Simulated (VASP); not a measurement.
# BaHCl (P4/nmm) in VASP: relaxation of the atoms with r2SCAN

Aim: the relaxation of the atoms of BaHCl with r2SCAN.

All numbers are computed with VASP 6.6.1; they aren't measurements. Logs are shortened: lines on timing, memory, paths and dates and some standing lists are left out, and cuts for length are marked.

### 1 The cell of the first run

It takes space group P4/nmm (No. 129, tetragonal). Conventional cell: a = 4.461 Å, b = 4.461 Å, c = 7.319 Å, α = 90.00°, β = 90.00°, γ = 90.00°. Ba (site symmetry 4mm) has 4 H at 2.70 Å and 5 Cl at 3.27 to 3.31 Å within 3.6 Å. H (site symmetry -4m2) has 4 Ba at 2.70 Å and 4 H at 3.15 Å and 4 Cl at 3.37 Å within 3.6 Å. Cl (site symmetry 4mm) has 6 Ba at 3.27 to 4.05 Å and 4 H at 3.37 Å and 8 Cl at 3.88 to 4.46 Å within 4.5 Å.

### 2 Relaxation of the atoms, r2SCAN

Input file POSCAR:

```
BaHCl
1.0
    4.4612529300      0.0000000000      0.0000000000
    0.0000000000      4.4612529300      0.0000000000
    0.0000000000      0.0000000000      7.3189508200
Ba H Cl
2 2 2
Direct
    0.0000000000      0.5000000000      0.2074732400
    0.5000000000      0.0000000000      0.7925267600
    0.0000000000      0.0000000000      0.0000000000
    0.5000000000      0.5000000000      0.0000000000
    0.0000000000      0.5000000000      0.6543161300
    0.5000000000      0.0000000000      0.3456838700
```

Input file INCAR.step1:

```
SYSTEM = BaHCl
ALGO     = Normal         ! electronic algorithm
EDIFF    = 1E-4           ! SCF threshold, eV
ENCUT    = 520            ! plane-wave cutoff, eV
GGA      = PE             ! functional
ISMEAR   = -1             ! smearing method
KPAR     = 4            
LASPH    = .TRUE.         ! aspherical terms in the spheres
LCHARG   = .FALSE.        ! write CHGCAR
LREAL    = .FALSE.        ! projectors in reciprocal space
LWAVE    = .TRUE.         ! write WAVECAR
NELM     = 60             ! most SCF steps
PREC     = Accurate       ! precision mode
SIGMA    = 0.02           ! smearing width, eV
```

Input file INCAR.step2:

```
SYSTEM = BaHCl
ALGO     = Normal         ! electronic algorithm
EDIFF    = 1E-6           ! SCF threshold, eV
EDIFFG   = -0.01          ! ionic threshold
ENCUT    = 520            ! plane-wave cutoff, eV
IBRION   = 2              ! ionic algorithm
ISIF     = 2              ! what is computed and relaxed
ISMEAR   = -1             ! smearing method
ISTART   = 1            
KPAR     = 4            
LASPH    = .TRUE.         ! aspherical terms in the spheres
LCHARG   = .FALSE.        ! write CHGCAR
LMIXTAU  = .TRUE.       
LREAL    = .FALSE.        ! projectors in reciprocal space
LWAVE    = .FALSE.        ! write WAVECAR
METAGGA  = R2SCAN         ! meta-GGA
NELM     = 60             ! most SCF steps
NSW      = 50             ! ionic steps
PREC     = Accurate       ! precision mode
SIGMA    = 0.02           ! smearing width, eV
```

Input file KPOINTS:

```
k-points
0
G
  6 6 4
  0 0 0
```

Potentials or basis: VASP PAW PBE potentials, release 64 (Ba_sv, H, Cl).

The run is started by

```bash
> cat potpaw_PBE.64/Ba_sv/POTCAR potpaw_PBE.64/H/POTCAR potpaw_PBE.64/Cl/POTCAR > POTCAR
> cp INCAR.step1 INCAR
> mpirun -np 4 vasp_std > vasp.out
> cp INCAR.step2 INCAR
> mpirun -np 4 vasp_std > vasp.out
```

OUTCAR:

```text
SYSTEM = BaHCl
   EDIFF = 1E-6
   EDIFFG = -0.01
   ENCUT = 520
   IBRION = 2
   ISIF = 2
   ISMEAR = -1
   ISTART = 1
   LASPH = .TRUE.
   LREAL = .FALSE.
   METAGGA = R2SCAN
   NELM = 60
   NSW = 50
   PREC = Accurate

 ion  position               nearest neighbor table
   1  0.000  0.500  0.207-   3 2.70   4 2.70   3 2.70   4 2.70   5 3.27   6 3.31   6 3.31   6 3.31
                             6 3.31   2 4.38   2 4.38   2 4.38   2 4.38
   2  0.500  0.000  0.793-   3 2.70   4 2.70   4 2.70   3 2.70   6 3.27   5 3.31   5 3.31   5 3.31
                             5 3.31   1 4.38   1 4.38   1 4.38   1 4.38
   3  0.000  0.000  0.000-   1 2.70   2 2.70   1 2.70   2 2.70
   4  0.500  0.500  0.000-   1 2.70   2 2.70   2 2.70   1 2.70
   5  0.000  0.500  0.654-   1 3.27   2 3.31   2 3.31   2 3.31   2 3.31
   6  0.500  0.000  0.346-   2 3.27   1 3.31   1 3.31   1 3.31   1 3.31

  LATTYP: Found a simple tetragonal cell.
 ALAT       =     4.4612529300
 C/A-ratio  =     1.6405594874

  Lattice vectors:

 A1 = (   4.4612529300,   0.0000000000,   0.0000000000)
 A2 = (   0.0000000000,   4.4612529300,   0.0000000000)
 A3 = (   0.0000000000,   0.0000000000,   7.3189508200)

Analysis of symmetry for initial positions (statically):
=====================================================================
 Subroutine PRICEL returns:
 Original cell was already a primitive cell.

 Routine SETGRP: Setting up the symmetry group for a
 simple tetragonal supercell.

 Subroutine GETGRP returns: Found 16 space group operations
 (whereof  8 operations were pure point group operations)
 out of a pool of 16 trial point group operations.

The static configuration has the point symmetry D_2d.
 The point group associated with its full space group is D_4h.

Analysis of symmetry for dynamics (positions and initial velocities):
=====================================================================
 Subroutine PRICEL returns:
 Original cell was already a primitive cell.

 Routine SETGRP: Setting up the symmetry group for a
 simple tetragonal supercell.

 Subroutine GETGRP returns: Found 16 space group operations
 (whereof  8 operations were pure point group operations)
 out of a pool of 16 trial point group operations.

The dynamic configuration has the point symmetry D_2d.
 The point group associated with its full space group is D_4h.

 Subroutine INISYM returns: Found 16 space group operations
 (whereof  8 operations are pure point group operations),
 and found     1 'primitive' translations

----------------------------------------------------------------------------------------

                                     Primitive cell

  volume of cell :     145.6675

  direct lattice vectors                    reciprocal lattice vectors
     4.461252930  0.000000000  0.000000000     0.224152276  0.000000000  0.000000000
     0.000000000  4.461252930  0.000000000     0.000000000  0.224152276  0.000000000
     0.000000000  0.000000000  7.318950820     0.000000000  0.000000000  0.136631605

  length of vectors
     4.461252930  4.461252930  7.318950820     0.224152276  0.224152276  0.136631605

  position of ions in fractional coordinates (direct lattice)
     0.000000000  0.500000000  0.207473240
     0.500000000  0.000000000  0.792526760
     0.000000000  0.000000000  0.000000000
     0.500000000  0.500000000  0.000000000
     0.000000000  0.500000000  0.654316130
     0.500000000  0.000000000  0.345683870

  ion indices of the primitive-cell ions
   primitive index   ion index
                 1           1
                 2           2
                 3           3
                 4           4
                 5           5
                 6           6

----------------------------------------------------------------------------------------

 KPOINTS: k-points

Automatic generation of k-mesh.
 Grid dimensions read from file:
 generate k-points for:    6    6    4

 Generating k-lattice:

  Cartesian coordinates                     Fractional coordinates (reciprocal lattice)
     0.037358713  0.000000000  0.000000000     0.166666667  0.000000000  0.000000000
     0.000000000  0.037358713  0.000000000     0.000000000  0.166666667  0.000000000
     0.000000000  0.000000000  0.034157901     0.000000000  0.000000000  0.250000000

  Length of vectors
     0.037358713  0.037358713  0.034157901

  Shift w.r.t. Gamma in fractional coordinates (k-lattice)
     0.000000000  0.000000000  0.000000000

 Subroutine IBZKPT returns following result:
 ===========================================

 Found     30 irreducible k-points:

 Following reciprocal coordinates:
            Coordinates               Weight
  0.000000  0.000000  0.000000      1.000000
  0.166667  0.000000  0.000000      4.000000
  0.333333  0.000000  0.000000      4.000000
  0.500000  0.000000  0.000000      2.000000
  0.166667  0.166667  0.000000      4.000000
  0.333333  0.166667  0.000000      8.000000
[... 16 lines left out ...]
  0.333333  0.000000  0.500000      4.000000
  0.500000  0.000000  0.500000      2.000000
 [... further k-points ...]
   k-points           NKPTS =     30   k-points in BZ     NKDIM =     30   number of bands    NBANDS=     22
   number of dos      NEDOS =    301   number of ions     NIONS =      6
   total plane-waves  NPLWV =  69984
   dimension x,y,z NGX =    36 NGY =   36 NGZ =   54
   dimension x,y,z NGXF=    72 NGYF=   72 NGZF=  108
   ions per type =               2   2   2
   NGX,Y,Z   is equivalent  to a cutoff of  13.42, 13.42, 12.27 a.u.
   NGXF,Y,Z  is equivalent  to a cutoff of  26.83, 26.83, 24.53 a.u.
 SYSTEM =  BaHCl
   PREC   = accura    normal or accurate (medium, high low for compatibility)
   ISTART =      1    job   : 0-new  1-cont  2-samecut
   ICHARG =      0    charge: 1-file 2-atom 10-const
   ISPIN  =      1    spin polarized calculation?
   LNONCOLLINEAR =      F non collinear calculations
   LSORBIT =      F    spin-orbit coupling
   LASPH  =      T    aspherical Exc in radial PAW
   ENCUT  =  520.0 eV  38.22 Ry    6.18 a.u.   8.29  8.29 13.61*2*pi/ulx,y,z
   NELM   =     60;   NELMIN=  2; NELMDL=  0     # of ELM steps
   EDIFF  = 0.1E-05   stopping-criterion for ELM
   LREAL  =      F    real-space projection
   EDIFFG = -.1E-01   stopping-criterion for IOM
   NSW    =     50    number of steps for IOM
   IBRION =      2    ionic relax: 0-MD 1-quasi-New 2-CG
   NFREE  =      1    steps in history (QN), initial steepest desc. (CG)
   ISIF   =      2    stress and relaxation
   ISYM   =      2    0-nonsym 1-usesym 2-fastsym
   POTIM  = 0.5000    time-step for ionic-motion
   TEBEG  =    0.0;   TEEND  =   0.0 temperature during run
   PSTRESS=    0.0 pullay stress
   NELECT =      36.0000    total number of electrons
   NUPDOWN=      -1.0000    fix difference up-down
   EMIN   =  10.00;   EMAX   =-10.00  energy-range for DOS
   EFERMI =   0.00;   METHOD = LEGACY
   ISMEAR =    -1;   SIGMA  =   0.02  broadening in eV -4-tet -1-fermi 0-gaus
   EFERMI_NEDOS =   21; number of points for ismear=-14 and -15
   IALGO  =     38    algorithm
   IMIX   =      4    mixing-type and parameters
     AMIX     =   0.40;   BMIX     =  1.00
     AMIX_MAG =   1.60;   BMIX_MAG =  1.00
  volume/ion in A,a.u.               =      24.28       163.84
  Fermi-wavevector in a.u.,A,eV,Ry     =   1.027357  1.941424 14.360445  1.055463
  Thomas-Fermi vector in A             =   2.161298
   LORBIT       =      0    0 simple, 1 ext, 2 COOP (PROOUT), +10 PAW based schemes
   METAGGA = R2SCAN    functional components
   LHFCALC =     F    Hartree Fock is set to
   AEXX    =    0.0000 exact exchange contribution
   IVDW    =     0    specifies the selected vdW correction
   LEPSILON=     F    determine dielectric tensor
   LRPA    =     F    only Hartree local field effects (RPA)
 conjugate gradient relaxation of ions
 non-spin polarized calculation
  energy-cutoff  :      520.00
  volume of cell :      145.67
 maximum number of plane-waves:      3948
 NGX is ok and might be reduce to    36
   NGX = 17   NGY = 17   NGZ = 27

--------------------------------------- Ionic step        1  -------------------------------------------

 number of electron      35.9999996 magnetization

 Free energy of the ion-electron system (eV)
  ---------------------------------------------------
  ext. energy  EPLUGINS =         0.00000000
  ---------------------------------------------------
  free energy    TOTEN  =       -82.80849665 eV

  energy without entropy =      -82.80849665  energy(sigma->0) =      -82.80849665

------------------------ aborting loop because EDIFF is reached ----------------------------------------

  FORCE on cell =-STRESS in cart. coord.  units (eV):
  Direction    XX          YY          ZZ          XY          YZ          ZX
  --------------------------------------------------------------------------------------
  -------------------------------------------------------------------------------------
  Total       -0.9105083     -0.9105083     -0.7515753      0.0000000      0.0000000      0.0000000
  in kB      -10.0145624    -10.0145624     -8.2664792      0.0000000      0.0000000      0.0000000
  external PRESSURE =      -9.4318680 kB  Pullay stress =       0.0000000 kB
[... 105 lines left out ...]
  energy  without entropy=      -82.8086294398  energy(sigma->0) =      -82.80862944

--------------------------------------- Ionic step        4  -------------------------------------------

 number of electron      35.9999995 magnetization

 Free energy of the ion-electron system (eV)
  ---------------------------------------------------
  ext. energy  EPLUGINS =         0.00000000
  ---------------------------------------------------
  free energy    TOTEN  =       -82.80865069 eV

  energy without entropy =      -82.80865069  energy(sigma->0) =      -82.80865069

 E-fermi :   0.7203     XC(G=0):  -8.8809

 val. band max:        0.2556855361   @ k =   0.0000   0.0000   0.5000
 cond. band min:       4.1816753689   @ k =   0.0000   0.0000   0.5000
 fundamental gap:      3.9259898328
 Fermi energy:         0.7203280670

 k-point     1 :       0.0000    0.0000    0.0000
  band No.  band energies     occupation
      1     -26.3268      2.00000
      2     -26.2819      2.00000
      3     -14.3787      2.00000
      4     -14.0857      2.00000
      5     -11.2108      2.00000
      6     -11.0534      2.00000
[... 574 lines left out ...]
      6     -11.0767      2.00000
[... 14 lines left out ...]
     21       6.4935      0.00000
     22       6.4935      0.00000

 [... further k-points ...]

------------------------ aborting loop because EDIFF is reached ----------------------------------------

  FORCE on cell =-STRESS in cart. coord.  units (eV):
  Direction    XX          YY          ZZ          XY          YZ          ZX
  --------------------------------------------------------------------------------------
  -------------------------------------------------------------------------------------
  Total       -0.9103454     -0.9103454     -0.7028314      0.0000000      0.0000000      0.0000000
  in kB      -10.0127706    -10.0127706     -7.7303509      0.0000000      0.0000000      0.0000000
  external PRESSURE =      -9.2519641 kB  Pullay stress =       0.0000000 kB
[... 21 lines left out ...]
  FREE ENERGIE OF THE ION-ELECTRON SYSTEM (eV)
  ---------------------------------------------------
  free  energy   TOTEN  =       -82.8086506922 eV

  energy  without entropy=      -82.8086506922  energy(sigma->0) =      -82.80865069

 reached required accuracy - stopping structural energy minimisation
```

It took 3.8 min on 4 MPI ranks of Intel Xeon Platinum 8259CL at 2.50GHz (Skylake/Cascade Lake), shared host; peak memory 0.33 GiB.

Results:

```
Free energy                  : -82.8087 eV
Energy gained by relaxing    : 0.0 meV/atom
Ionic steps                  : 4
Pressure after relaxing      : -0.9 GPa
Largest force after relaxing : 0.008 eV/Å
Band gap on the k mesh       : 3.93 eV
```

Forces in eV/Å, atoms in the order of the input:
```
Ba   0.000  0.000  0.008
Ba   0.000  0.000 -0.008
H    0.000  0.000  0.000
H    0.000  0.000  0.000
Cl   0.000  0.000  0.006
Cl   0.000  0.000 -0.006
```

Step by step:
```tsv
step	energy change (eV)	largest force (eV/Å)	pressure (GPa)
1	0.0000	0.0213	-0.94
2	0.0000	0.0182	-0.93
3	-0.0001	0.0107	-0.93
4	-0.0002	0.0081	-0.93
```

Final structure:
```cif
data_structure
_symmetry_space_group_name_H-M 'P 1'
_symmetry_Int_Tables_number 1
_cell_length_a 4.4613
_cell_length_b 4.4613
_cell_length_c 7.3190
_cell_angle_alpha 90.000
_cell_angle_beta 90.000
_cell_angle_gamma 90.000
_cell_volume 145.67
loop_
_atom_site_label
_atom_site_type_symbol
_atom_site_fract_x
_atom_site_fract_y
_atom_site_fract_z
_atom_site_occupancy
Ba1 Ba 0.00000 0.50000 0.20752 1
Ba2 Ba 0.50000 0.00000 0.79248 1
H1 H 0.00000 0.00000 0.00000 1
H2 H 0.50000 0.50000 0.00000 1
Cl1 Cl 0.00000 0.50000 0.65291 1
Cl2 Cl 0.50000 0.00000 0.34709 1
```

Levels at points of the mesh, in eV from the valence-band top:
```
           k point  band 15  band 16  band 17  band 18  band 19  band 20  band 21  band 22
(0.00, 0.00, 0.00)    -1.75    -1.75    -0.74    -0.27     4.43     4.94     5.52     5.52
(0.50, 0.00, 0.00)    -2.03    -2.03    -0.22    -0.22     5.34     5.34     5.71     5.71
(0.50, 0.50, 0.00)    -1.86    -1.86    -0.26    -0.26     4.86     4.86     7.66     7.66
(0.00, 0.00, 0.50)    -1.73    -1.73    -0.25     0.00     3.93     4.86     5.74     5.74
(0.50, 0.00, 0.50)    -2.05    -2.05    -0.09    -0.09     5.50     5.50     6.24     6.24
(0.50, 0.50, 0.50)    -1.85    -1.85    -0.25    -0.25     5.75     5.75     6.86     6.86
```

Caveat: the PAW data sets were made with another functional, which shifts forces and pressure a little; spin-orbit coupling is left out, which moves the levels of the heavy elements. A k mesh can miss the band edges.
